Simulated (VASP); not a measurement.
# Hf3Te2 (I4/mmm) in VASP: single point with PBEsol

Aim: the single point of Hf3Te2 with PBEsol.

All numbers are computed with VASP 6.6.1; they aren't measurements. Logs are shortened: lines on timing, memory, paths and dates and some standing lists are left out, and cuts for length are marked.

### 1 The cell of the first run

Symmetry: I4/mmm, No. 139, tetragonal system. The conventional cell has a = 3.663 Å, b = 3.663 Å, c = 17.790 Å, α = 90.00°, β = 90.00°, γ = 90.00°. Hf (site symmetry 4mm) has 4 Te at 2.90 Å and 9 Hf at 3.10 to 3.66 Å within 3.8 Å. Hf (site symmetry 4/mmm) has 2 Te at 3.01 Å and 12 Hf at 3.10 to 3.66 Å within 4.0 Å. Te (site symmetry 4mm) has 5 Hf at 2.90 to 3.01 Å and 8 Te at 3.66 to 3.87 Å within 3.9 Å.

### 2 Single point, PBEsol

Contents of INCAR:

```
PREC = Accurate
ENCUT = 520
EDIFF = 1E-6
ISMEAR = 0
SIGMA = 0.1
LREAL = False
LASPH = True
NELM = 80
ALGO = Fast
ISIF = 2
LWAVE = False
LCHARG = False
GGA = PS
NBANDS = 29
```

Contents of KPOINTS:

```
regular mesh
0
Gamma
  14 14 14
```

Contents of POSCAR:

```
Hf3Te2
1.0
   -1.8315428478      1.8315428478      8.8949947086
    1.8315428478     -1.8315428478      8.8949947086
    1.8315428478      1.8315428478     -8.8949947086
Hf Te
3 2
Direct
    0.9044826491      0.9044826491      0.0000000000
    0.0955173509      0.0955173509      0.0000000000
    0.5000000000      0.5000000000      0.0000000000
    0.3308340740      0.3308340740      0.0000000000
    0.6691659260      0.6691659260      0.0000000000
```

Potentials or basis: VASP PAW PBE potentials, release 64 (Hf_pv, Te).

Command:

```bash
$ cat potpaw_PBE.64/Hf_pv/POTCAR potpaw_PBE.64/Te/POTCAR > POTCAR
$ mpirun -np 1 vasp_std > vasp.out
```

OUTCAR:

```text
PREC = Accurate
   ENCUT = 520
   EDIFF = 1E-6
   ISMEAR = 0
   LREAL = False
   LASPH = True
   NELM = 80
   ISIF = 2
   GGA = PS

 ion  position               nearest neighbor table
   1  0.904  0.904  0.000-   4 2.90   4 2.90   4 2.90   4 2.90   3 3.10   3 3.10   3 3.10   3 3.10
                             2 3.40
   2  0.096  0.096  0.000-   5 2.90   5 2.90   5 2.90   5 2.90   3 3.10   3 3.10   3 3.10   3 3.10
                             1 3.40
   3  0.500  0.500  0.000-   4 3.01   5 3.01   1 3.10   2 3.10   2 3.10   2 3.10   1 3.10   1 3.10
                             2 3.10   1 3.10
   4  0.331  0.331  0.000-   1 2.90   1 2.90   1 2.90   1 2.90   3 3.01
   5  0.669  0.669  0.000-   2 2.90   2 2.90   2 2.90   2 2.90   3 3.01

  LATTYP: Found a body centered tetragonal cell.
 ALAT       =     3.6630856956
 C/A-ratio  =     4.8565583488

  Lattice vectors:

 A1 = (  -1.8315428478,   1.8315428478,   8.8949947086)
 A2 = (   1.8315428478,  -1.8315428478,   8.8949947086)
 A3 = (   1.8315428478,   1.8315428478,  -8.8949947086)

Analysis of symmetry for initial positions (statically):
=====================================================================
 Subroutine PRICEL returns:
 Original cell was already a primitive cell.

 Routine SETGRP: Setting up the symmetry group for a
 body centered tetragonal supercell.

 Subroutine GETGRP returns: Found 16 space group operations
 (whereof 16 operations were pure point group operations)
 out of a pool of 16 trial point group operations.

The static configuration has the point symmetry D_4h.

Analysis of symmetry for dynamics (positions and initial velocities):
=====================================================================
 Subroutine PRICEL returns:
 Original cell was already a primitive cell.

 Routine SETGRP: Setting up the symmetry group for a
 body centered tetragonal supercell.

 Subroutine GETGRP returns: Found 16 space group operations
 (whereof 16 operations were pure point group operations)
 out of a pool of 16 trial point group operations.

The dynamic configuration has the point symmetry D_4h.

 Subroutine INISYM returns: Found 16 space group operations
 (whereof 16 operations are pure point group operations),
 and found     1 'primitive' translations

----------------------------------------------------------------------------------------

                                     Primitive cell

  volume of cell :     119.3548

  direct lattice vectors                    reciprocal lattice vectors
    -1.831542848  1.831542848  8.894994709     0.000000000  0.272993886  0.056211388
     1.831542848 -1.831542848  8.894994709     0.272993886  0.000000000  0.056211388
     1.831542848  1.831542848 -8.894994709     0.272993886  0.272993886  0.000000000

  length of vectors
     9.264449756  9.264449756  9.264449756     0.278720975  0.278720975  0.386071656

  position of ions in fractional coordinates (direct lattice)
     0.904482649  0.904482649  0.000000000
     0.095517351  0.095517351  0.000000000
     0.500000000  0.500000000  0.000000000
     0.330834074  0.330834074  0.000000000
     0.669165926  0.669165926  0.000000000

  ion indices of the primitive-cell ions
   primitive index   ion index
                 1           1
                 2           2
                 3           3
                 4           4
                 5           5

----------------------------------------------------------------------------------------

 KPOINTS: regular mesh

Automatic generation of k-mesh.
 Grid dimensions read from file:
 generate k-points for:   14   14   14

 Generating k-lattice:

  Cartesian coordinates                     Fractional coordinates (reciprocal lattice)
     0.000000000  0.019499563  0.004015099     0.071428571  0.000000000 -0.000000000
     0.019499563  0.000000000  0.004015099     0.000000000  0.071428571 -0.000000000
     0.019499563  0.019499563  0.000000000     0.000000000  0.000000000  0.071428571

  Length of vectors
     0.019908641  0.019908641  0.027576547

  Shift w.r.t. Gamma in fractional coordinates (k-lattice)
     0.000000000  0.000000000  0.000000000

 Subroutine IBZKPT returns following result:
 ===========================================

 Found    244 irreducible k-points:

 Following reciprocal coordinates:
            Coordinates               Weight
  0.000000  0.000000  0.000000      1.000000
  0.071429  0.000000  0.000000      8.000000
  0.142857  0.000000  0.000000      8.000000
  0.214286  0.000000  0.000000      8.000000
  0.285714  0.000000  0.000000      8.000000
  0.357143 -0.000000  0.000000      8.000000
[... 16 lines left out ...]
  0.214286  0.142857 -0.000000     16.000000
  0.285714  0.142857 -0.000000     16.000000
 [... further k-points ...]
   k-points           NKPTS =    244   k-points in BZ     NKDIM =    244   number of bands    NBANDS=     29
   number of dos      NEDOS =    301   number of ions     NIONS =      5
   total plane-waves  NPLWV = 343000
   dimension x,y,z NGX =    70 NGY =   70 NGZ =   70
   dimension x,y,z NGXF=   140 NGYF=  140 NGZF=  140
   ions per type =               3   2
   NGX,Y,Z   is equivalent  to a cutoff of  12.56, 12.56, 12.56 a.u.
   NGXF,Y,Z  is equivalent  to a cutoff of  25.12, 25.12, 25.12 a.u.
 SYSTEM =  unknown system
   PREC   = accura    normal or accurate (medium, high low for compatibility)
   ISTART =      0    job   : 0-new  1-cont  2-samecut
   ICHARG =      2    charge: 1-file 2-atom 10-const
   ISPIN  =      1    spin polarized calculation?
   LNONCOLLINEAR =      F non collinear calculations
   LSORBIT =      F    spin-orbit coupling
   LASPH  =      T    aspherical Exc in radial PAW
   ENCUT  =  520.0 eV  38.22 Ry    6.18 a.u.  17.23 17.23 17.23*2*pi/ulx,y,z
   NELM   =     80;   NELMIN=  2; NELMDL= -5     # of ELM steps
   EDIFF  = 0.1E-05   stopping-criterion for ELM
   LREAL  =      F    real-space projection
[... 7 lines left out ...]
   TEBEG  =    0.0;   TEEND  =   0.0 temperature during run
   PSTRESS=    0.0 pullay stress
   NELECT =      42.0000    total number of electrons
   NUPDOWN=      -1.0000    fix difference up-down
   EMIN   =  10.00;   EMAX   =-10.00  energy-range for DOS
   EFERMI =   0.00;   METHOD = LEGACY
   ISMEAR =     0;   SIGMA  =   0.10  broadening in eV -4-tet -1-fermi 0-gaus
   EFERMI_NEDOS =   21; number of points for ismear=-14 and -15
   IALGO  =     68    algorithm
   IMIX   =      4    mixing-type and parameters
     AMIX     =   0.40;   BMIX     =  1.00
     AMIX_MAG =   1.60;   BMIX_MAG =  1.00
  volume/ion in A,a.u.               =      23.87       161.09
  Fermi-wavevector in a.u.,A,eV,Ry     =   1.155787  2.184122 18.175270  1.335845
  Thomas-Fermi vector in A             =   2.292413
   LORBIT       =      0    0 simple, 1 ext, 2 COOP (PROOUT), +10 PAW based schemes
   GGA     = PS    functional components
   LHFCALC =     F    Hartree Fock is set to
   AEXX    =    0.0000 exact exchange contribution
   IVDW    =     0    specifies the selected vdW correction
   LEPSILON=     F    determine dielectric tensor
   LRPA    =     F    only Hartree local field effects (RPA)
 non-spin polarized calculation
 RMM-DIIS sequential band-by-band and
 Gauss-broadening in eV      SIGMA  =   0.10
  energy-cutoff  :      520.00
  volume of cell :      119.35
 maximum number of plane-waves:      3246
 NGX is ok and might be reduce to    70
   NGX = 35   NGY = 35   NGZ = 35

 number of electron      42.0000000 magnetization

 Free energy of the ion-electron system (eV)
  ---------------------------------------------------
  ext. energy  EPLUGINS =         0.00000000
  ---------------------------------------------------
  free energy    TOTEN  =       -41.73917736 eV

  energy without entropy =      -41.72496722  energy(sigma->0) =      -41.73207229

 E-fermi :   6.4862     XC(G=0): -10.9082

 val. band max:        6.4855052539   @ k =  -0.2857   0.1429   0.0714
 cond. band min:       6.4907193796   @ k =   0.3571   0.1429   0.0714
 fundamental gap:      0.0052141257
 Fermi energy:         6.4862148299

 k-point     1 :       0.0000    0.0000    0.0000
  band No.  band energies     occupation
      1     -24.2044      2.00000
      2     -24.1860      2.00000
      3     -24.1860      2.00000
      4     -24.1622      2.00000
      5     -24.1211      2.00000
      6     -24.1211      2.00000
[... 21 lines left out ...]
     28       9.0789      0.00000
     29       9.0789      0.00000

 k-point     2 :       0.0714    0.0000    0.0000
  band No.  band energies     occupation
      1     -24.2169      2.00000
      2     -24.1829      2.00000
      3     -24.1797      2.00000
      4     -24.1703      2.00000
      5     -24.1237      2.00000
      6     -24.1205      2.00000
[... 21 lines left out ...]
     28       9.1150      0.00000
     29       9.1361      0.00000

 k-point     3 :       0.1429    0.0000    0.0000
  band No.  band energies     occupation
      1     -24.2377      2.00000
      2     -24.1988      2.00000
      3     -24.1767      2.00000
      4     -24.1740      2.00000
      5     -24.1231      2.00000
      6     -24.1187      2.00000
[... 21 lines left out ...]
     28       9.3500      0.00000
     29       9.8574      0.00000

 k-point     4 :       0.2143    0.0000    0.0000
  band No.  band energies     occupation
      1     -24.2581      2.00000
      2     -24.2416      2.00000
      3     -24.1830      2.00000
      4     -24.1610      2.00000
      5     -24.1164      2.00000
      6     -24.1160      2.00000
[... 597 lines left out ...]
     28       9.5814      0.00000
     29       9.7917      0.00000

 k-point    23 :       0.2143    0.1429   -0.0000
  band No.  band energies     occupation
      1     -24.2471      2.00000
      2     -24.2388      2.00000
      3     -24.2150      2.00000
      4     -24.1628      2.00000
      5     -24.1430      2.00000
      6     -24.1098      2.00000
[... 21 lines left out ...]
     28       9.6917      0.00000
     29      10.0150      0.00000

 k-point    24 :       0.2857    0.1429   -0.0000
  band No.  band energies     occupation
      1     -24.2744      2.00000
      2     -24.2646      2.00000
      3     -24.2179      2.00000
      4     -24.1643      2.00000
      5     -24.1393      2.00000
      6     -24.1027      2.00000
[... 21 lines left out ...]
     28       9.7992      0.00000
     29      10.1168      0.00000

 [... further k-points ...]

------------------------ aborting loop because EDIFF is reached ----------------------------------------

  FORCE on cell =-STRESS in cart. coord.  units (eV):
  Direction    XX          YY          ZZ          XY          YZ          ZX
  --------------------------------------------------------------------------------------
  -------------------------------------------------------------------------------------
  Total       -0.1631537     -0.1631537     -0.1281249      0.0000000      0.0000000      0.0000000
  in kB       -2.1901188     -2.1901188     -1.7199038      0.0000000      0.0000000      0.0000000
  external PRESSURE =      -2.0333805 kB  Pullay stress =       0.0000000 kB

 VOLUME and BASIS-vectors are now :
 -----------------------------------------------------------------------------
  energy-cutoff  :      520.00
  volume of cell :      119.35
      direct lattice vectors                 reciprocal lattice vectors
    -1.831542848  1.831542848  8.894994709     0.000000000  0.272993886  0.056211388
     1.831542848 -1.831542848  8.894994709     0.272993886  0.000000000  0.056211388
     1.831542848  1.831542848 -8.894994709     0.272993886  0.272993886  0.000000000

 POSITION                                       TOTAL-FORCE (eV/Angst)
 -----------------------------------------------------------------------------------
      0.00000      0.00000     16.09074        -0.000000     -0.000000      0.010256
      0.00000      0.00000      1.69925         0.000000      0.000000     -0.010256
      0.00000      0.00000      8.89499         0.000000      0.000000      0.000000
      0.00000      0.00000      5.88553         0.000000      0.000000      0.007558
      0.00000      0.00000     11.90445        -0.000000     -0.000000     -0.007558
 -----------------------------------------------------------------------------------
    total drift:                               -0.000000      0.000000      0.000000

  FREE ENERGIE OF THE ION-ELECTRON SYSTEM (eV)
  ---------------------------------------------------
  free  energy   TOTEN  =       -41.7391773584 eV

  energy  without entropy=      -41.7249672227  energy(sigma->0) =      -41.73207229
```

It took 78 min on 1 thread of Intel Xeon Platinum 8259CL at 2.50GHz (Skylake/Cascade Lake), shared host; peak memory 1.1 GiB.

Results:

| Property | Result |
| --- | --- |
| Free energy | -41.7392 eV |
| Pressure | -0.2 GPa |
| Largest force | 0.010 eV/Å |
| Band gap on the k mesh | zero (bands 21 and 22 overlap by 1.73 eV) |

Forces on the atoms (eV/Å):
```
Hf   0.000  0.000  0.010
Hf   0.000  0.000 -0.010
Hf   0.000  0.000  0.000
Te   0.000  0.000  0.008
Te   0.000  0.000 -0.008
```

Caveat: the PAW data sets were made with another functional, which shifts forces and pressure a little; spin-orbit coupling is left out, which moves the levels of the heavy elements.
